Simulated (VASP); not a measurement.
# AlFe: convergence, energy at fixed spin moment

AlFe, Pm-3m (no. 221), 2 atoms in the cell. PBE, fixed spin moment; PAW potentials Fe, Al (PBE set). VASP 6.6.1.

Wanted: energies at fixed moments within 2 meV/atom; moment left free within 0.06 muB per cell.

POSCAR:
```
AlFe
1.0
    2.9100000000      0.0000000000      0.0000000000
    0.0000000000      2.9100000000      0.0000000000
    0.0000000000      0.0000000000      2.9100000000
Fe Al
1 1
Direct
    0.5000000000      0.5000000000      0.5000000000
    0.0000000000      0.0000000000      0.0000000000
```

The series start from Electronic algorithm: Normal; Cutoff (eV): 400; Smearing: MP 0.1; k-point spacing (1/Å): 0.24. Each series keeps the choices made before it, and each single choice may use up half of a tolerance. Times cover all steps of a run.

## Electronic algorithm

| Electronic algorithm | Energies at fixed moments, largest deviation (meV/atom) | Moment left free (muB per cell) | Time (s) |
|---|---|---|---|
| Normal | 0.0 | 0.645 | 35 |
| Fast | 0.0 | 0.645 | 26 |

Chosen: Fast; it saves 8.9 s of 35, less than 30 %.

## Cutoff (eV)

| Cutoff (eV) | Energies at fixed moments, largest deviation (meV/atom) | Moment left free (muB per cell) | Time (s) |
|---|---|---|---|
| 300 | 0.6 | 0.645 | 20 |
| 350 | 0.4 | 0.645 | 23 |
| 400 | 0.0 | 0.645 | 26 |
| 450 | 0.0 | 0.645 | 27 |
| 520 | 0.0 | 0.645 | 41 |
| 600 (reference) | 0.0 | 0.645 | 36 |

Chosen: 300, the loosest value from which every tighter one stays within half of the tolerance.

## Smearing

| Smearing | Energies at fixed moments, largest deviation (meV/atom) | Moment left free (muB per cell) | Time (s) |
|---|---|---|---|
| MP 0.2 | 11.5 | 0.647 | 22 |
| MP 0.1 | 11.4 | 0.645 | 20 |
| MP 0.05 | 11.5 | 0.639 | 28 |
| tetrahedron (reference) | 0.0 | 0.782 | 32 |

Chosen: tetrahedron; the one before it in the list is off by more than half of the tolerance.

## k-point spacing (1/Å)

| k-point spacing (1/Å) | Energies at fixed moments, largest deviation (meV/atom) | Moment left free (muB per cell) | Time (s) |
|---|---|---|---|
| 0.4 | 12.7 | 0.772 | 25 |
| 0.3 | 4.7 | 0.780 | 28 |
| 0.24 | 3.2 | 0.782 | 32 |
| 0.19 | 1.4 | 0.751 | 33 |
| 0.15 | 0.5 | 0.745 | 46 |
| 0.12 (reference) | 0.0 | 0.735 | 66 |

Chosen: 0.15.

## All choices together

| Input | Energies at fixed moments, largest deviation (meV/atom) | Moment left free (muB per cell) | Time (s) |
|---|---|---|---|
| default cutoff, precision and threshold on a coarse mesh (naive) | 61.1 | 0.872 | 6.1 |
| chosen settings | 0.5 | 0.745 | 46 |
| reference settings throughout | 0.0 | 0.734 | 101 |

The tolerance is met.

Values of the reference run: Energies at fixed moments: 0, -18.37, 16.66, 72.22, 176.2, 445.3 meV/atom, against the smallest moment.

## The input

INCAR.step1:
```
PREC = Accurate
ENCUT = 300
EDIFF = 1E-7
NELM = 200
ALGO = Fast
ISMEAR = -5
SIGMA = 0.05
LREAL = F
LASPH = T
LMAXMIX = 4
LORBIT = 11
LWAVE = F
LCHARG = F
GGA = PE
ISPIN = 2
ISIF = 2
NUPDOWN = 0.0
MAGMOM = 0 0
```

INCAR.step2, as INCAR.step1 but for:
```
- NUPDOWN = 0.0
- MAGMOM = 0 0
+ NUPDOWN = 0.6
+ MAGMOM = 0.6 0
```

INCAR.step3 to INCAR.step6 change the same tags again: MAGMOM = 1.2 0, 1.8 0, 2.4 0, 3 0; NUPDOWN = 1.2, 1.8, 2.4, 3.0.

INCAR.step7, as INCAR.step6 but for:
```
- NUPDOWN = 3.0
```

KPOINTS:
```
Automatic mesh
0
Gamma
  15 15 15
  0 0 0
```

Commands (each step's output is kept before the next begins):
```
cat potpaw_PBE.64/Fe/POTCAR potpaw_PBE.64/Al/POTCAR > POTCAR
cp INCAR.step1 INCAR
mpirun -np 4 vasp_std > vasp.out
rm WAVECAR CHG
cp INCAR.step2 INCAR
mpirun -np 4 vasp_std > vasp.out
rm WAVECAR CHG
cp INCAR.step3 INCAR
mpirun -np 4 vasp_std > vasp.out
rm WAVECAR CHG
cp INCAR.step4 INCAR
mpirun -np 4 vasp_std > vasp.out
rm WAVECAR CHG
cp INCAR.step5 INCAR
mpirun -np 4 vasp_std > vasp.out
rm WAVECAR CHG
cp INCAR.step6 INCAR
mpirun -np 4 vasp_std > vasp.out
rm WAVECAR CHG
cp INCAR.step7 INCAR
mpirun -np 4 vasp_std > vasp.out
```

Limits: Only the total moment is fixed, so points can lie on different arrangements of the site moments; smearing was compared on the starting mesh, so part of its differences there is mesh error.

The chosen input took VASP 6.6.1 46 s on 4 cores (Intel Xeon 6975P-C (Granite Rapids)), a shared host.

## An input that fails: moment fixed beyond the electrons at hand

It ran out of time.

Changes against the starting input:
```
(step 2)
- NELM = 200
- NUPDOWN = 0.6
+ NELM = 50
+ NUPDOWN = 40
```
